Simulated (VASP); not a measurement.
Here is a VASP 6.6.1 calculation.

File INCAR:

```
SYSTEM = Si
PREC = Accurate
ENCUT = 520
EDIFF = 1E-6
ISMEAR = 0
SIGMA = 0.01
LREAL = .FALSE.
LASPH = .TRUE.
NELM = 80
ALGO = Normal
ISIF = 2
LWAVE = .FALSE.
LCHARG = .FALSE.
NBANDS = 11
```

Contents of KPOINTS:

```
regular mesh
0
G
  8 8 8
  0 0 0
```

POSCAR

```
Si
1.0
    2.7549985093      2.7549985093      0.0000000000
   -2.7549985093      2.7549985093      0.0000000000
    0.0000000000      2.7549985093      2.6575650805
Si
2
Direct
    0.2500000000      0.7500000000      0.5000000000
    0.0000000000      0.0000000000      0.0000000000
```

Potentials or basis: VASP PAW LDA potentials, release 64 (Si).

Launch:

```sh
$ cat potpaw_LDA.64/Si/POTCAR > POTCAR
$ mpirun -np 1 vasp_std > vasp.out
```

**Question.** What does it give for the pressure?

**Answer.** -2.1 GPa.

**Question.** What does it give for the band gap on the k mesh?

**Answer.** 0.15 eV, indirect (least direct gap 2.28 eV).

Stress tensor (GPa, compression positive):
```
-3.23  0.00  0.00
 0.00 -3.23  0.00
 0.00  0.00  0.03
```

Caveat: the cell differs from its parent crystal (in-plane strain +0.02, then relaxed in part). A k mesh can miss the band edges.

Timing: the LDA single point behind this (2 atoms in its input) took 21 s of wall time on one MPI rank of Intel Xeon 6975P-C. The host was shared with other jobs, which can slow a run.
